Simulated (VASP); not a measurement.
# What goes wrong when EuO is relaxed with a bad input

Aim: see how common mistakes in a VASP relaxation show up, on EuO. The starting structure is a measured crystal structure from the Crystallography Open Database. The first relaxation on each setting starts from this cell expanded by 3 % in volume.

Calculated with VASP 6.6.1; Kohn-Sham DFT with plane waves and PAW; PBEsol.

## (1) Starting point

It takes space group Fm-3m (No. 225, cubic). Conventional cell: a = 5.144 Å, b = 5.144 Å, c = 5.144 Å, α = 90.00°, β = 90.00°, γ = 90.00°. Nearest to Eu lie 6 O at 2.57 Å. Nearest to O lie 6 Eu at 2.57 Å. Farther neighbours and most contacts between anions are not listed.

## (2) Reference relaxation

This run starts from the cell of an earlier relaxation, which isn't shown; the restart sets up the plane waves anew.

Contents of INCAR:

```
SYSTEM = EuO
PREC = Accurate
ENCUT = 520
EDIFF = 1E-06
NELM = 150
ISMEAR = 1
SIGMA = 0.15
LREAL = .FALSE.
ALGO = Normal
GGA = PS
NBANDS = 23
ISPIN = 2
MAGMOM = 7 0
LMAXMIX = 6
AMIX = 0.2
BMIX = 1E-04
AMIX_MAG = 0.8
BMIX_MAG = 1E-04
LORBIT = 11
LWAVE = .FALSE.
LCHARG = .FALSE.
KPAR = 4
IBRION = 2
NSW = 50
ISIF = 3
EDIFFG = -0.006
```

Contents of POSCAR:

```
EuO
1.0
    0.0000000000      2.4805828810      2.4805828810
    2.4805828810      0.0000000000      2.4805828810
    2.4805828810      2.4805828810      0.0000000000
Eu O
1 1
Direct
    0.0000000000      0.0000000000      0.0000000000
    0.5000000000      0.5000000000      0.5000000000
```

Contents of KPOINTS:

```
Automatic mesh
0
Gamma
16 16 16
0 0 0
```

Potentials, in the order of the species: Eu and O (PBE family, release 64).

Started as:

```bash
$ mpirun -np 4 vasp_std
```

The log of the run:

```text
[banner, memory and clock lines left out]
running    4 mpi-ranks, on    1 nodes
 distrk:  each k-point on    1 cores,    4 groups
 distr:  one band on    1 cores,    1 groups

 POSCAR found type information on POSCAR EuO
 POSCAR found :  2 types and       2 ions
|                                                                             |
|               ----> ADVICE to this user running VASP <----                  |
|                                                                             |
|     You enforced a specific xc type in the INCAR file but a different       |
|     [... a line on the potential file left out ...]
|     I HOPE YOU KNOW WHAT YOU ARE DOING!                                     |
|                                                                             |

 LDA part: xc-table for (Slater+PW92), standard interpolation
 POSCAR, INCAR and KPOINTS ok, starting setup
 FFT: planning ... GRIDC
 FFT: planning ... GRID_SOFT
 FFT: planning ... GRID
 WAVECAR not read
 entering main loop
       N       E                     dE             d eps       ncg     rms          rms(c)
DAV:   1     0.136788706573E+03    0.13679E+03   -0.87127E+03 18817   0.476E+03
DAV:   2    -0.511677180158E+01   -0.14191E+03   -0.12370E+03 18497   0.410E+02
DAV:   3    -0.194554821855E+02   -0.14339E+02   -0.13951E+02 18086   0.103E+02
DAV:   4    -0.216455145744E+02   -0.21900E+01   -0.21531E+01 25317   0.228E+01
DAV:   5    -0.216980412382E+02   -0.52527E-01   -0.52088E-01 19402   0.539E+00    0.332E+01
DAV:   6    -0.229380312241E+02   -0.12400E+01   -0.54331E+00 21739   0.404E+01    0.263E+01
DAV:   7    -0.228465217187E+02    0.91510E-01   -0.99566E-01 20044   0.141E+01    0.200E+01
DAV:   8    -0.228088858045E+02    0.37636E-01   -0.23136E-01 22260   0.675E+00    0.146E+01
DAV:   9    -0.228007374278E+02    0.81484E-02   -0.17295E-01 20582   0.861E+00    0.562E+00
DAV:  10    -0.227840658810E+02    0.16672E-01   -0.13203E-01 19598   0.737E+00    0.732E-01
DAV:  11    -0.227840779871E+02   -0.12106E-04   -0.95618E-03 21222   0.112E+00    0.520E-01
DAV:  12    -0.227840109817E+02    0.67005E-04   -0.42941E-04 23935   0.175E-01    0.494E-01
DAV:  13    -0.227839987891E+02    0.12193E-04   -0.20707E-05 18694   0.219E-02    0.443E-01
DAV:  14    -0.227838582433E+02    0.14055E-03   -0.20908E-04 19968   0.264E-01    0.391E-01
DAV:  15    -0.227837201673E+02    0.13808E-03   -0.34686E-04 18459   0.246E-01    0.350E-01
DAV:  16    -0.227837190497E+02    0.11176E-05   -0.36471E-05 23003   0.106E-01    0.147E-01
DAV:  17    -0.227837190016E+02    0.48109E-07   -0.61334E-06 20867   0.380E-02
   1 F= -.22783719E+02 E0= -.22787593E+02  d E =-.227837E+02  mag=     6.8890
[... from here on, the cycles between the ionic steps are left out ...]
   2 F= -.22783661E+02 E0= -.22787561E+02  d E =0.580430E-04  mag=     6.8905
   3 F= -.22783707E+02 E0= -.22787592E+02  d E =0.123981E-04  mag=     6.8894
   4 F= -.22783715E+02 E0= -.22787597E+02  d E =0.397384E-05  mag=     6.8890
   5 F= -.22783717E+02 E0= -.22787595E+02  d E =0.150183E-05  mag=     6.8890
   6 F= -.22783718E+02 E0= -.22787592E+02  d E =0.958898E-06  mag=     6.8889
   7 F= -.22783718E+02 E0= -.22787590E+02  d E =0.755898E-06  mag=     6.8888
   8 F= -.22783718E+02 E0= -.22787591E+02  d E =0.589171E-06  mag=     6.8888
   9 F= -.22783718E+02 E0= -.22787592E+02  d E =0.506661E-06  mag=     6.8888
 curvature:  -0.00 expect dE=-0.540E-07 dE for cont linesearch -0.540E-07
 ZBRENT: bisectioning
 opt :   0.0015  next Energy=   -22.783719 (dE= 0.473E-06)
 bond charge predicted
       N       E                     dE             d eps       ncg     rms          rms(c)
DAV:   1    -0.227837185482E+02   -0.18161E-07   -0.15165E-07  7503   0.712E-03    0.397E-03
DAV:   2    -0.227837185502E+02   -0.20182E-08   -0.13514E-07  7125   0.796E-03
  10 F= -.22783719E+02 E0= -.22787592E+02  d E =0.451359E-06  mag=     6.8888
 curvature:  -0.00 expect dE=-0.205E-07 dE for cont linesearch -0.205E-07
 trial: gam= 0.00000 g(F)=  0.105E-59 g(S)=  0.702E-05 ort =-0.192E-04 (trialstep = 0.800E+00)
 search vector abs. value=  0.702E-05
 reached required accuracy - stopping structural energy minimisation
```

It took 1.9 min on 4 MPI ranks of Intel Xeon 6975P-C (Granite Rapids), shared host; peak memory 1.2 GiB; 7.5 min of CPU time.

Lines that name or quote the potential files are left out of all logs, and their timing lines are given in words.

From OUTCAR (step 2):

```text
ion  position               nearest neighbor table
   1  0.000  0.000  0.000-   2 2.48   2 2.48   2 2.48   2 2.48   2 2.48   2 2.48
   2  0.500  0.500  0.500-   1 2.48   1 2.48   1 2.48   1 2.48   1 2.48   1 2.48

  LATTYP: Found a face centered cubic cell.
 ALAT       =     4.9611657620

 Subroutine GETGRP returns: Found 48 space group operations
 (whereof 48 operations were pure point group operations)

The static configuration has the point symmetry O_h .

 Found    145 irreducible k-points:

   k-points           NKPTS =    145   k-points in BZ     NKDIM =    145   number of bands    NBANDS=     23

   dimension x,y,z NGX =    28 NGY =   28 NGZ =   28
   dimension x,y,z NGXF=    56 NGYF=   56 NGZF=   56

   ENCUT  =  520.0 eV  38.22 Ry    6.18 a.u.   6.52  6.52  6.52*2*pi/ulx,y,z

   NELECT =      23.0000    total number of electrons

 k-points in reciprocal lattice and weights: Automatic mesh
   0.00000000  0.00000000  0.00000000       0.000
   0.06250000  0.00000000  0.00000000       0.002
   0.12500000  0.00000000  0.00000000       0.002
   0.18750000  0.00000000  0.00000000       0.002
   0.25000000  0.00000000  0.00000000       0.002
   0.31250000  0.00000000  0.00000000       0.002
   0.37500000  0.00000000  0.00000000       0.002
   0.43750000  0.00000000  0.00000000       0.002
   0.50000000  0.00000000  0.00000000       0.001
[...]
-0.31250000  0.50000000  0.18750000       0.003
  -0.25000000  0.50000000  0.25000000       0.001

 average (electrostatic) potential at core
       1 -37.5376       2 -71.0292

 E-fermi :   5.1821

 spin component 1
 k-point     1 :       0.0000    0.0000    0.0000
  band No.  band energies     occupation
    ...
      8       1.0274      1.00000
      9       4.4457      1.00000
     10       4.9623      1.02914
     11       4.9623      1.02914
     12       4.9623      1.02914
     13       5.2853      0.04440
     14       5.3289     -0.02273
     15       5.3289     -0.02273
     16       5.3289     -0.02273
     17       6.7574     -0.00000
    ...

 k-point     2 :       0.0625    0.0000    0.0000
  band No.  band energies     occupation
    ...
      8       0.9723      1.00000
      9       4.4365      1.00000
     10       4.9397      1.02231
     11       4.9397      1.02231
     12       4.9627      1.02925
     13       5.2250      0.26900
     14       5.2901      0.03352
     15       5.2901      0.03352
     16       5.5626     -0.00098
     17       6.7886     -0.00000
    ...

 k-point     3 :       0.1250    0.0000    0.0000
  band No.  band energies     occupation
    ...
      9       4.4158      1.00000
     10       4.8849      1.00847
     11       4.8849      1.00847
     12       4.9638      1.02958
     13       5.1296      0.77710
     14       5.2003      0.39817
     15       5.2003      0.39817
     16       6.1412     -0.00000
     17       6.8700     -0.00000
     18       7.1858     -0.00000
    ...

 k-point     4 :       0.1875    0.0000    0.0000
  band No.  band energies     occupation
    ...
     11       4.8207      1.00172
     12       4.9655      1.03004
     13       5.0390      1.01970
     14       5.1031      0.88470
     15       5.1031      0.88470
     16       6.9493     -0.00000
     17       6.9863     -0.00000
     18       7.6517     -0.00000
     19       7.6517     -0.00000
     20      10.4386      0.00000
    ...

 k-point     5 :       0.2500    0.0000    0.0000
  band No.  band energies     occupation
    ...
     11       4.7623      1.00028
     12       4.9675      1.03059
     13       4.9753      1.03252
     14       5.0221      1.03077
     15       5.0221      1.03077
     16       7.1292     -0.00000
     17       7.8831     -0.00000
     18       8.2184      0.00000
     19       8.2184      0.00000
     20      11.1724      0.00000
    ...

 k-point     6 :       0.3125    0.0000    0.0000
  band No.  band energies     occupation
    ...
     11       4.7160      1.00005
     12       4.9383      1.02188
     13       4.9633      1.02943
     14       4.9633      1.02943
     15       4.9695      1.03110
     16       7.2977     -0.00000
     17       8.8247      0.00000
     18       8.8247      0.00000
     19       8.8433      0.00000
     20      11.9581      0.00000
    ...

  Total       -0.0098517     -0.0098517     -0.0098517      0.0000000      0.0000000      0.0000000
  in kB       -0.5170475     -0.5170475     -0.5170475      0.0000000      0.0000000      0.0000000
  external PRESSURE =      -0.5170475 kB  Pullay stress =       0.0000000 kB

  energy-cutoff  :      520.00
  volume of cell :       30.53
      direct lattice vectors                 reciprocal lattice vectors
     0.000000000  2.480585243  2.480585243    -0.201565337  0.201565337  0.201565337
     2.480585243  0.000000000  2.480585243     0.201565337 -0.201565337  0.201565337
     2.480585243  2.480585243  0.000000000     0.201565337  0.201565337 -0.201565337

 POSITION                                       TOTAL-FORCE (eV/Angst)
 -----------------------------------------------------------------------------------
      0.00000      0.00000      0.00000        -0.000000      0.000000      0.000000
      2.48059      2.48059      2.48059         0.000000     -0.000000     -0.000000
 -----------------------------------------------------------------------------------
    total drift:                                0.000000      0.000000      0.000000

  FREE ENERGIE OF THE ION-ELECTRON SYSTEM (eV)
  ---------------------------------------------------
  free  energy   TOTEN  =       -22.7837185502 eV

  energy  without entropy=      -22.7953381183  energy(sigma->0) =      -22.78759174

 reached required accuracy - stopping structural energy minimisation

 total charge
# of ion       s       p       d       f       tot
--------------------------------------------------
    1        2.031   5.743   0.489   6.563  14.826
    2        1.553   3.409   0.000   0.000   4.961
--------------------------------------------------
tot          3.584   9.151   0.489   6.563  19.787

 magnetization (x)
# of ion       s       p       d       f       tot
--------------------------------------------------
    1       -0.009  -0.090   0.154   6.492   6.546
    2       -0.006  -0.096   0.000   0.000  -0.102
--------------------------------------------------
tot         -0.015  -0.186   0.154   6.492   6.445

[... 6 further parts left out ...]
```

Logs of long relaxations may skip ionic steps without a mark.

The cell holds one magnetic atom, so no antiferromagnetic order fits into it. The PAW data sets were made with PBE, which is usual practice but a small mismatch for other functionals. Oxides and halides of Eu are often magnetic insulators, and a metal at this level, without U or exact exchange, may be an artefact. The run keeps the 48 symmetry operations of its start, so it cannot find a distortion of lower symmetry.

The reference relaxation ends at 15.264 Å³ an atom.

## (3) Relaxation with a smearing far too wide

A slip made on purpose: a smearing far too wide. Against step 2 the input has ISMEAR = 0 and SIGMA = 2 (also changed: NELM).

Changes to INCAR since step 2:

```diff
@@ -4,5 +4,5 @@
 EDIFF = 1E-06
-NELM = 150
-ISMEAR = 1
-SIGMA = 0.15
+NELM = 60
+ISMEAR = 0
+SIGMA = 2
 LREAL = .FALSE.
```

Contents of POSCAR:

```
EuO
1.0
    0.0000000000      2.5974165077      2.5974165077
    2.5974165077      0.0000000000      2.5974165077
    2.5974165077      2.5974165077      0.0000000000
Eu O
1 1
Direct
    0.0000000000      0.0000000000      0.0000000000
    0.5000000000      0.5000000000      0.5000000000
```

KPOINTS is that of step 2.

Started as:

```bash
$ mpirun -np 4 vasp_std
```

The log of the run:

```text
[banner, memory and clock lines left out]
running    4 mpi-ranks, on    1 nodes
[...]
[... a notice as in an earlier step ...]

 LDA part: xc-table for (Slater+PW92), standard interpolation
 POSCAR, INCAR and KPOINTS ok, starting setup
[...]
entering main loop
       N       E                     dE             d eps       ncg     rms          rms(c)
DAV:   1     0.138573927735E+03    0.13857E+03   -0.88208E+03 18747   0.469E+03
DAV:   2    -0.591728317284E+01   -0.14449E+03   -0.12511E+03 18704   0.415E+02
DAV:   3    -0.220474306909E+02   -0.16130E+02   -0.15615E+02 18390   0.105E+02
DAV:   4    -0.240457541635E+02   -0.19983E+01   -0.19664E+01 25476   0.228E+01
[...]
DAV:  14    -0.241448196013E+02    0.40551E-06   -0.55125E-05 24565   0.826E-02    0.117E-01
DAV:  15    -0.241448197572E+02   -0.15582E-06   -0.33944E-05 20734   0.611E-02    0.453E-02
DAV:  16    -0.241448187623E+02    0.99490E-06   -0.86895E-06 20314   0.344E-02
   1 F= -.24144819E+02 E0= -.22221696E+02  d E =-.241448E+02  mag=     5.9468
[... from here on, the cycles between the ionic steps are left out ...]
   2 F= -.24322009E+02 E0= -.22406056E+02  d E =-.177190E+00  mag=     5.7948
   3 F= -.24347502E+02 E0= -.22434124E+02  d E =-.202683E+00  mag=     5.8389
   4 F= -.24347381E+02 E0= -.22434394E+02  d E =-.202562E+00  mag=     5.8360
   5 F= -.24347483E+02 E0= -.22434620E+02  d E =-.101701E-03  mag=     5.8400
   6 F= -.24347501E+02 E0= -.22434384E+02  d E =-.120194E-03  mag=     5.8391
[...]
reached required accuracy - stopping structural energy minimisation
```

Elapsed: 3.2 min, on 4 MPI ranks; peak memory 1.3 GiB.

From OUTCAR (step 3):

```text
  Total        0.0006151      0.0006151      0.0006151      0.0000000      0.0000000      0.0000000
  in kB        0.0325402      0.0325402      0.0325402      0.0000000      0.0000000      0.0000000
  external PRESSURE =       0.0325402 kB  Pullay stress =       0.0000000 kB

 POSITION                                       TOTAL-FORCE (eV/Angst)
 -----------------------------------------------------------------------------------
      2.47405      2.47405      4.94809         0.000000     -0.000000      0.000000
      2.47405      2.47405      2.47405        -0.000000      0.000000     -0.000000
 -----------------------------------------------------------------------------------
    total drift:                                0.000000     -0.000000      0.000000

  FREE ENERGIE OF THE ION-ELECTRON SYSTEM (eV)
  ---------------------------------------------------
  free  energy   TOTEN  =       -24.3475013501 eV

  energy  without entropy=      -20.5212670116  energy(sigma->0) =      -22.43438418

 magnetization (x)
# of ion       s       p       d       f       tot
--------------------------------------------------
    1       -0.006  -0.078   0.099   5.639   5.654
    2       -0.002  -0.047   0.000   0.000  -0.050
--------------------------------------------------
tot         -0.009  -0.125   0.099   5.639   5.605

[... 2 parts as in an earlier step ...]

[... 2 further parts left out ...]
[key lines of the parts left out:]
E-fermi :   5.3517
```

With a smearing far too wide the cell ends at 15.143 Å³ an atom, -0.79 % from the reference.

## (4) Relaxation with too few ionic steps

A slip made on purpose: too few ionic steps. Against step 2 the input has NSW = 2 (also changed: NELM).

Changes to INCAR since step 3:

```diff
@@ -5,4 +5,4 @@
 NELM = 60
-ISMEAR = 0
-SIGMA = 2
+ISMEAR = 1
+SIGMA = 0.15
 LREAL = .FALSE.
@@ -23,3 +23,3 @@
 IBRION = 2
-NSW = 50
+NSW = 2
 ISIF = 3
```

POSCAR is that of step 3.

KPOINTS is that of step 3.

Started as:

```bash
$ mpirun -np 4 vasp_std
```

The log of the run:

```text
[... set-up lines as in an earlier step ...]
 entering main loop
       N       E                     dE             d eps       ncg     rms          rms(c)
DAV:   1     0.141001394643E+03    0.14100E+03   -0.88208E+03 18747   0.469E+03
DAV:   2    -0.333901428944E+01   -0.14434E+03   -0.12538E+03 18704   0.404E+02
DAV:   3    -0.193071577678E+02   -0.15968E+02   -0.15570E+02 18390   0.105E+02
DAV:   4    -0.214004441157E+02   -0.20933E+01   -0.20693E+01 25476   0.228E+01
[...]
DAV:  15    -0.226062421913E+02    0.80785E-05   -0.45518E-05 23374   0.108E-01    0.493E-02
DAV:  16    -0.226062387483E+02    0.34430E-05   -0.20326E-05 20663   0.613E-02    0.631E-02
DAV:  17    -0.226062390375E+02   -0.28916E-06   -0.56858E-07 13906   0.105E-02
   1 F= -.22606239E+02 E0= -.22613123E+02  d E =-.226062E+02  mag=     6.9812
[...]
N       E                     dE             d eps       ncg     rms          rms(c)
DAV:   1    -0.660322164366E+02   -0.43426E+02   -0.18344E+02 21901   0.168E+02    0.252E+02
DAV:   2    -0.639620789395E+02    0.20701E+01   -0.52196E+02 14780   0.325E+02    0.589E+02
DAV:   3    -0.585410111589E+02    0.54211E+01   -0.12177E+01 16468   0.336E+01    0.550E+02
DAV:   4    -0.202243150527E+02    0.38317E+02   -0.16766E+02 21416   0.697E+01    0.169E+02
[...]
DAV:  29    -0.227647417442E+02    0.60173E-05   -0.12223E-05 16904   0.666E-02    0.716E-02
DAV:  30    -0.227647401350E+02    0.16092E-05   -0.64902E-06 17867   0.411E-02    0.390E-02
DAV:  31    -0.227647395764E+02    0.55860E-06   -0.24159E-06 12148   0.281E-02
   2 F= -.22764740E+02 E0= -.22767900E+02  d E =-.158501E+00  mag=     6.8568
 trial-energy change:   -0.158501  1 .order   -0.123884   -0.438619    0.190850
 step:   0.7574(harm=  0.6968)  dis= 0.00000  next Energy=   -22.787393 (dE=-0.181E+00)
```

Elapsed: 1.7 min, on 4 MPI ranks; peak memory 1.3 GiB.

Parts of OUTCAR (step 4):

```text
  Total        1.0712435      1.0712435      1.0712435     -0.0000000      0.0000000      0.0000000
  in kB       58.8450019     58.8450019     58.8450019     -0.0000000      0.0000000      0.0000000
  external PRESSURE =      58.8450019 kB  Pullay stress =       0.0000000 kB

 POSITION                                       TOTAL-FORCE (eV/Angst)
 -----------------------------------------------------------------------------------
      4.88633      2.44317      2.44317         0.000000     -0.000000      0.000000
      2.44317      2.44317      2.44317        -0.000000      0.000000     -0.000000
 -----------------------------------------------------------------------------------
    total drift:                                0.000000      0.000000      0.000000

  FREE ENERGIE OF THE ION-ELECTRON SYSTEM (eV)
  ---------------------------------------------------
  free  energy   TOTEN  =       -22.7647395764 eV

  energy  without entropy=      -22.7742204347  energy(sigma->0) =      -22.76789986

 magnetization (x)
# of ion       s       p       d       f       tot
--------------------------------------------------
    1       -0.009  -0.088   0.159   6.465   6.527
    2       -0.006  -0.095   0.000   0.000  -0.101
--------------------------------------------------
tot         -0.015  -0.183   0.159   6.465   6.426

[... 1 part as in an earlier step ...]

[... 2 further parts left out ...]
[key lines of the parts left out:]
E-fermi :   5.4919
```

The relaxation used up its 2 ionic steps (NSW) before forces and stress met EDIFFG.

(Continued in part 2 of 2.)

[Lines on the potential files, build, host, timing and source positions are cut from VASP's logs without a mark.]

[Logs are printed without paths, hosts, clocks, repeated set-up lines and the standing remarks that a program may print on its own settings, such as how far it seeks lower states.]

[Hosts, paths, dates, database ids (printed as entryN), source tags and the programs' standing remarks are cut or masked in the printed files.]
